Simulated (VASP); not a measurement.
# What goes wrong when the modes of CdO (Monteponite) are computed with a bad input, part 2 of 2

Some phonon runs on CdO (Monteponite) get a fault in the input on purpose. Which of them show, and how? The starting structure is a measured crystal structure from the Crystallography Open Database.

VASP 6.6.1.

Results so far: reference T1u 273.5 cm⁻¹; finite displacements, else as the reference T1u 274.1 cm⁻¹; a k mesh far too coarse T1u 182.9 cm⁻¹.

## Step 5: Modes with a loose electronic threshold

Level of this step: LDA; plane waves and PAW (Cd, O) (VASP).

A slip made on purpose: a loose electronic threshold. Against step 2 the input has EDIFF = 1E-04, IBRION = 6, NFREE = 2 and POTIM = 0.015 (also changed: NELM and NSW).

INCAR reads:

```
SYSTEM = CdO
PREC = Accurate
ENCUT = 520
EDIFF = 1E-04
NELM = 60
ISMEAR = 0
SIGMA = 0.05
LREAL = .FALSE.
ALGO = Normal
GGA = CA
NBANDS = 15
LORBIT = 11
LWAVE = .FALSE.
LCHARG = .FALSE.
KPAR = 4
IBRION = 6
NFREE = 2
POTIM = 0.015
NSW = 1
ISIF = 2
```

POSCAR reads:

```
CdO
1.0
    0.0000000000      2.3272327537      2.3272327537
    2.3272327537      0.0000000000      2.3272327537
    2.3272327537      2.3272327537      0.0000000000
Cd O
1 1
Direct
    0.0000000000      0.0000000000      0.0000000000
    0.5000000000      0.5000000000      0.5000000000
```

KPOINTS reads:

```
Automatic mesh
0
Gamma
12 12 12
0 0 0
```

Potentials, in the order of the species: Cd and O (LDA family, release 64).

Started as:

```sh
> mpirun -np 4 vasp_std
```

Output:

```text
[... set-up lines as in an earlier step ...]
 entering main loop
       N       E                     dE             d eps       ncg     rms          rms(c)
[... 4 cycles as in an earlier step ...]
DAV:   5    -0.110237605942E+02   -0.25633E-04   -0.25633E-04  2677   0.138E-01    0.109E+01
DAV:   6    -0.942152064129E+01    0.16022E+01   -0.46180E+00  2943   0.390E+01    0.977E+00
DAV:   7    -0.937183113801E+01    0.49690E-01   -0.66670E-01  2258   0.843E+00    0.514E+00
DAV:   8    -0.934464634904E+01    0.27185E-01   -0.12257E-01  2230   0.306E+00    0.704E-01
DAV:   9    -0.934035934558E+01    0.42870E-02   -0.86722E-03  2694   0.104E+00    0.124E-01
DAV:  10    -0.934034036524E+01    0.18980E-04   -0.84590E-04  2293   0.297E-01
   1 F= -.93403404E+01 E0= -.93402980E+01  d E =-.848142E-04
[...]
2 F= -.93399008E+01 E0= -.93398584E+01  d E =-.848346E-04
[...]
3 F= -.93399059E+01 E0= -.93398635E+01  d E =-.848335E-04
[...]
4 F= -.93399319E+01 E0= -.93398895E+01  d E =-.848353E-04
[...]
5 F= -.93399078E+01 E0= -.93398654E+01  d E =-.848354E-04
 Finite differences progress:
  Degree of freedom:   2/  2
  Displacement:        2/  2
  Total:               4/  4
```

Wall time 16 s (4 MPI ranks of Intel Xeon Platinum 8259CL at 2.50GHz (Skylake/Cascade Lake), shared host); peak memory 0.85 GiB; 55 s of CPU time.

Parts of OUTCAR (step 5):

```text
  Total       -0.0003469     -0.0107294     -0.0107294     -0.0000000     -0.0000000      0.0000000
  in kB       -0.0220490     -0.6819227     -0.6819227     -0.0000000     -0.0000000      0.0000000
  external PRESSURE =      -0.4619648 kB  Pullay stress =       0.0000000 kB

 POSITION                                       TOTAL-FORCE (eV/Angst)
 -----------------------------------------------------------------------------------
      0.00000      0.00000      0.00000        -0.062683      0.000000      0.000000
      2.31223      2.32723      2.32723         0.062683      0.000000      0.000000
 -----------------------------------------------------------------------------------
    total drift:                               -0.002142     -0.000001     -0.000001

  FREE ENERGIE OF THE ION-ELECTRON SYSTEM (eV)
  ---------------------------------------------------
  free  energy   TOTEN  =        -9.3399078068 eV

  energy  without entropy=       -9.3398229714  energy(sigma->0) =       -9.33986539

[... 2 parts as in an earlier step ...]

[... 1 further part left out ...]
[key lines of the parts left out:]
E-fermi :   2.1227
```

With a loose electronic threshold the mode is T1u 272.4 cm⁻¹, -1.7 cm⁻¹ from finite displacements, else as the reference.

## Step 6: Modes with a cutoff far too low

A slip made on purpose: a cutoff far too low. Against step 2 the input has ENCUT = 220 (also changed: NELM).

INCAR reads:

```
SYSTEM = CdO
PREC = Accurate
ENCUT = 220
EDIFF = 1E-08
NELM = 60
ISMEAR = 0
SIGMA = 0.05
LREAL = .FALSE.
ALGO = Normal
GGA = CA
NBANDS = 15
LORBIT = 11
LWAVE = .FALSE.
LCHARG = .FALSE.
KPAR = 4
IBRION = 8
ISIF = 2
```

POSCAR is that of step 5.

KPOINTS is that of step 5.

Started as:

```sh
> mpirun -np 4 vasp_std
```

Output:

```text
[... set-up lines as in an earlier step ...]
 entering main loop
       N       E                     dE             d eps       ncg     rms          rms(c)
DAV:   1     0.459016621095E+02    0.45902E+02   -0.66431E+03  2485   0.622E+02
DAV:   2    -0.966914793569E+01   -0.55571E+02   -0.53239E+02  2552   0.183E+02
DAV:   3    -0.103512372815E+02   -0.68209E+00   -0.68180E+00  2531   0.215E+01
DAV:   4    -0.103518887610E+02   -0.65148E-03   -0.65147E-03  2713   0.656E-01
[...]
DAV:  13    -0.941374775793E+01    0.97330E-07   -0.46821E-08  2377   0.195E-03    0.367E-04
DAV:  14    -0.941374772640E+01    0.31525E-07   -0.33432E-09  1325   0.626E-04    0.122E-04
DAV:  15    -0.941374772919E+01   -0.27899E-08   -0.24277E-10  1255   0.165E-04
   1 F= -.94137477E+01 E0= -.94137080E+01  d E =-.795177E-04
 Linear response reoptimize wavefunctions to high precision
DAV:   1    -0.941374772641E+01    0.27803E-08   -0.14441E-11  1276   0.330E-05
DAV:   2    -0.941374772646E+01   -0.44565E-10   -0.97685E-13  1192   0.834E-06
 Linear response DOF=           2
 Linear response progress:
[...]
RMM:   9    -0.440205145297E+00    0.25414E-06   -0.43458E-08  8481   0.154E-04    0.513E-06
RMM:  10    -0.440205112972E+00    0.32325E-07   -0.43369E-08  7286   0.119E-04    0.452E-06
RMM:  11    -0.440205122896E+00   -0.99237E-08   -0.37888E-08  7903   0.122E-04    0.171E-07
 first order change of Fermi-energy  -0.47125E-03
 force on displaced ion       1 direction 1 :  -5.694   0.000   0.000
 Linear response progress:
  Degree of freedom:   2/  2
       N       E                     dE             d eps       ncg     rms          rms(c)
RMM:   1    -0.337720243019E+00   -0.33772E+00    0.36127E-01  9625   0.282E+00
RMM:   2    -0.340459543651E+00   -0.27393E-02   -0.15670E-03  7356   0.264E-01    0.404E-01
RMM:   3    -0.339995549647E+00    0.46399E-03   -0.26337E-04  7571   0.123E-01    0.198E-01
RMM:   4    -0.340715309962E+00   -0.71976E-03   -0.20422E-04  7620   0.104E-01    0.174E-02
[...]
RMM:   9    -0.341141129580E+00   -0.30310E-06   -0.32153E-08  7571   0.132E-04    0.700E-06
RMM:  10    -0.341141116767E+00    0.12813E-07   -0.32108E-08  8041   0.861E-05    0.391E-06
RMM:  11    -0.341141112517E+00    0.42496E-08   -0.36112E-08  6676   0.817E-05    0.505E-07
 first order change of Fermi-energy   0.19684E-02
 force on displaced ion       2 direction 1 :  -5.782   0.000   0.000
 Linear response finished
```

Run time: 10 s. Hardware: 4 MPI ranks; peak memory 0.59 GiB; 34 s of CPU time.

Parts of OUTCAR (step 6):

```text
  Total      -22.0474161    -22.0474161    -22.0474161     -0.0000000     -0.0000000      0.0000000
  in kB    -1401.2603206  -1401.2603206  -1401.2603206     -0.0000000     -0.0000000      0.0000000
  external PRESSURE =   -1401.2603206 kB  Pullay stress =       0.0000000 kB

 POSITION                                       TOTAL-FORCE (eV/Angst)
 -----------------------------------------------------------------------------------
      0.00000      0.00000      0.00000        -0.000000     -0.000000      0.000000
      2.32723      2.32723      2.32723         0.000000      0.000000     -0.000000
 -----------------------------------------------------------------------------------
    total drift:                                0.000000      0.000000      0.000000

[... 1 part as in an earlier step ...]

[... 1 further part left out ...]
```

With a cutoff far too low the mode is T1u 334.7 cm⁻¹, +61.2 cm⁻¹ from the reference.

## Step 7: Comparison

```csv
run,T1u,method,core minutes
reference,273.5,perturbation theory,1.87
"finite displacements, else as the reference",274.1,finite displacements,1.6
a k mesh far too coarse,182.9,perturbation theory,0.267
a loose electronic threshold,272.4,finite displacements,1.07
a cutoff far too low,334.7,perturbation theory,0.68
```

Modes are in cm⁻¹, degenerate ones as one, matched between runs by symmetry and order. A number in brackets counts the listed modes of one symmetry from the lowest. The symmetry labels come from an automatic analysis and can be wrong where levels nearly coincide. Core minutes are wall time times ranks of the run shown, on a shared host.

## Step 8: Summary of results

```
T1u, reference                                   : 273.5 cm⁻¹
T1u, finite displacements, else as the reference : 274.1 cm⁻¹
T1u, a k mesh far too coarse                     : 182.9 cm⁻¹
T1u, a loose electronic threshold                : 272.4 cm⁻¹
T1u, a cutoff far too low                        : 334.7 cm⁻¹
```

In words: Finished, but with signs in the output that stand out against the reference: a k mesh far too coarse, with modes off by up to -91 cm⁻¹, in T1u (signs: a pressure of 8.4 GPa on the undisplaced cell); a loose electronic threshold, with modes off by up to -1.7 cm⁻¹, in T1u (signs: a translation at -6 cm⁻¹ instead of zero); a cutoff far too low, with modes off by up to +61 cm⁻¹, in T1u (signs: a pressure of -140.1 GPa on the undisplaced cell). Runs with finite displacements are held against the sound run of that kind. Further runs on this material are not shown.

[Lines on the potential files, build, host, timing and source positions are cut from VASP's logs without a mark.]

[Logs are printed without paths, hosts, clocks, repeated set-up lines and the standing remarks that a program may print on its own settings, such as how far it seeks lower states.]

[Hosts, paths, dates, database ids (printed as entryN), source tags and the programs' standing remarks are cut or masked in the printed files.]
